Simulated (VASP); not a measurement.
# BaTiO₃, self-consistent run: which settings are enough?

BaTiO₃, Cm (no. 8), 5 atoms in the cell. R2SCAN; PAW potentials Ba_sv, Ti_sv, O (PBE set). VASP 6.6.1. The cell is changed on purpose: last atom moved by 0.04 Å along z, cell strained by -1.0% along z.

Wanted: energy within 10 meV/atom; forces within 0.05 eV/Å.

What the run is for: forces; Accuracy asked: screening.

POSCAR:
```
BaTiO3
1.0
    2.8273666084      1.6323808724      2.2952095583
   -2.8273666084      1.6323808724      2.2952095583
    0.0000000000     -3.2647617449      2.2952095583
Ba Ti O
1 1 3
Direct
    0.0000000000      0.0000000000      0.0000000000
    0.4845000000      0.4845000000      0.4845000000
    0.5086000000      0.0175000000      0.5086000000
    0.0175000000      0.5086000000      0.5086000000
    0.5143511100      0.5143511100      0.0232511100
```

The series start from Plane-wave cutoff (eV): 520; k-point mesh: 6 × 6 × 6; Precision mode (PREC): Accurate; Electronic threshold (eV): 1e-6; Bands in all (NBANDS): 33; Aspherical gradient terms in the spheres (LASPH): yes; Electronic algorithm: ALGO=Normal; Kinetic-energy density mixed (LMIXTAU): LMIXTAU=True; Support grid and gradient cutoff: ADDGRID=False GGA_COMPAT=False. Each series keeps the choices made before it, and each single choice may use up half of a tolerance.

## Plane-wave cutoff (eV)

| Plane-wave cutoff (eV) | Energy less reference (meV/atom) | Forces, largest deviation (eV/Å) | SCF iterations | Time (s) |
|---|---|---|---|---|
| 320 | -74 | 0.038 | 20 | 16 |
| 400 | -9 | 0.014 | 20 | 32 |
| 460 | 3 | 0.008 | 17 | 28 |
| 520 | 5 | 0.006 | 17 | 51 |
| 600 | 3 | 0.003 | 18 | 30 |
| 700 | 1 | 0.004 | 17 | 48 |
| 840 (reference) | 0 | 0.000 | 21 | 96 |

Chosen: 460, the loosest value from which every tighter one stays within half of the tolerance.

## k-point mesh

| k-point mesh | Energy less reference (meV/atom) | Forces, largest deviation (eV/Å) | SCF iterations | Time (s) |
|---|---|---|---|---|
| 2 × 2 × 2 | 85 | 2.087 | 20 | 9.3 |
| 3 × 3 × 3 | 7 | 0.336 | 21 | 16 |
| 4 × 4 × 4 | 0 | 0.057 | 18 | 14 |
| 5 × 5 × 5 | 0 | 0.010 | 17 | 25 |
| 6 × 6 × 6 | 0 | 0.002 | 17 | 28 |
| 7 × 7 × 7 | 0 | 0.001 | 17 | 56 |
| 9 × 9 × 9 (reference) | 0 | 0.000 | 18 | 87 |

Chosen: 5 × 5 × 5.

## Precision mode (PREC)

| Precision mode (PREC) | Energy less reference (meV/atom) | Forces, largest deviation (eV/Å) | SCF iterations | Time (s) |
|---|---|---|---|---|
| SingleN | 2 | 0.090 | 21 | 12 |
| Normal | 0 | 0.004 | 17 | 11 |
| Accurate (reference) | 0 | 0.000 | 17 | 25 |

Chosen: Normal.

## Electronic threshold (eV)

| Electronic threshold (eV) | Energy less reference (meV/atom) | Forces, largest deviation (eV/Å) | SCF iterations | Time (s) |
|---|---|---|---|---|
| 0.001 | 0 | 0.003 | 15 | 9.9 |
| 0.0001 | 0 | 0.001 | 17 | 12 |
| 1e-5 | 0 | 0.002 | 17 | 11 |
| 1e-6 | 0 | 0.002 | 17 | 11 |
| 1e-7 (reference) | 0 | 0.000 | 23 | 14 |

Chosen: 0.001.

## Bands in all (NBANDS)

| Bands in all (NBANDS) | Energy less reference (meV/atom) | Forces, largest deviation (eV/Å) | SCF iterations | Time (s) |
|---|---|---|---|---|
| 21 | 0 | 0.005 | 16 | 7.8 |
| 22 | 0 | 0.002 | 15 | 8.0 |
| 24 | 0 | 0.009 | 14 | 7.4 |
| 26 | 0 | 0.002 | 16 | 8.6 |
| 33 | 0 | 0.001 | 15 | 9.9 |
| 46 (reference) | 0 | 0.000 | 15 | 11 |

Chosen: 21.

## Aspherical gradient terms in the spheres (LASPH)

| Aspherical gradient terms in the spheres (LASPH) | Energy less reference (meV/atom) | Forces, largest deviation (eV/Å) | SCF iterations | Time (s) |
|---|---|---|---|---|
| yes | 0 | 0.000 | 16 | 7.8 |
| no | 3 | 0.057 | 16 | 5.4 |

Chosen: yes; no other choice that stays within half of the tolerance saves 30 % of the time.

## Electronic algorithm

| Electronic algorithm | Energy less reference (meV/atom) | Forces, largest deviation (eV/Å) | SCF iterations | Time (s) |
|---|---|---|---|---|
| ALGO=Normal | 0 | 0.000 | 16 | 7.8 |
| ALGO=Fast | 0 | 0.123 | 17 | 10 |
| ALGO=VeryFast | 73 | 0.492 | 29 | 14 |
| ALGO=All ISEARCH=1 | 0 | 0.024 | 17 | 14 |
| ALGO=All ISEARCH=0 | 0 | 0.024 | 17 | 14 |
| ALGO=Damped TIME=0.4 | 0 | 0.014 | 21 | 13 |
| ALGO=Damped TIME=0.1 | 3 | 0.056 | 36 | 21 |

Chosen: ALGO=Normal.

All of these runs have EDIFF = 0.001, as chosen above.

## Kinetic-energy density mixed (LMIXTAU)

| Kinetic-energy density mixed (LMIXTAU) | Energy less reference (meV/atom) | Forces, largest deviation (eV/Å) | SCF iterations | Time (s) |
|---|---|---|---|---|
| LMIXTAU=True | 0 | 0.000 | 16 | 7.8 |
| LMIXTAU=False | 0 | 0.009 | 12 | 7.6 |

Chosen: LMIXTAU=True.

## Support grid and gradient cutoff

| Support grid and gradient cutoff | Energy less reference (meV/atom) | Forces, largest deviation (eV/Å) | SCF iterations | Time (s) |
|---|---|---|---|---|
| ADDGRID=False GGA_COMPAT=False | 0 | 0.000 | 16 | 7.8 |
| ADDGRID=True GGA_COMPAT=False | 0 | 0.001 | 16 | 11 |
| ADDGRID=False GGA_COMPAT=True | 0 | 0.000 | 16 | 8.8 |

Chosen: ADDGRID=False GGA_COMPAT=False.

## All choices together

| Input | Energy less reference (meV/atom) | Forces, largest deviation (eV/Å) | Time (s) |
|---|---|---|---|
| the program's defaults (naive) | -5 | 0.041 | 4.8 |
| chosen settings | 3 | 0.005 | 7.8 |
| reference settings throughout | 0 | 0.000 | 305 |

The tolerance is met.

## The input

INCAR:
```
METAGGA = R2SCAN ; ISMEAR = 0
SIGMA = 0.03 ; LWAVE = F
LCHARG = F ; ISIF = 2
PREC = Normal ; LASPH = T
LREAL = F ; ALGO = Normal
EDIFF = 0.001 ; NELM = 120
GGA_COMPAT = F ; ENCUT = 460
EFERMI = MIDGAP ; LMIXTAU = T
KPAR = 8 ; NBANDS = 21
ADDGRID = F
```

KPOINTS:
```
Automatic mesh
0
Gamma
  5 5 5
  0 0 0
```

Commands:
```
cat potpaw_PBE.64/Ba_sv/POTCAR potpaw_PBE.64/Ti_sv/POTCAR potpaw_PBE.64/O/POTCAR > POTCAR
mpirun -np 8 vasp_std > vasp.out
```

The naive input happens to agree within the tolerance here, in 4.8 s.

The chosen input took VASP 6.6.1 7.8 s on 8 cores (Intel Xeon 6975P-C (Granite Rapids)), a shared host.

## An input that fails: mixing far too strong

VASP's message: ERROR FEXCP: supplied Exchange-correletion table is too small, maximal index : 4346.

Changes against the starting input:
```
- NELM = 120
+ NELM = 59
+ IMIX = 1
+ AMIX = 2.5
+ BMIX = 0.0001
```
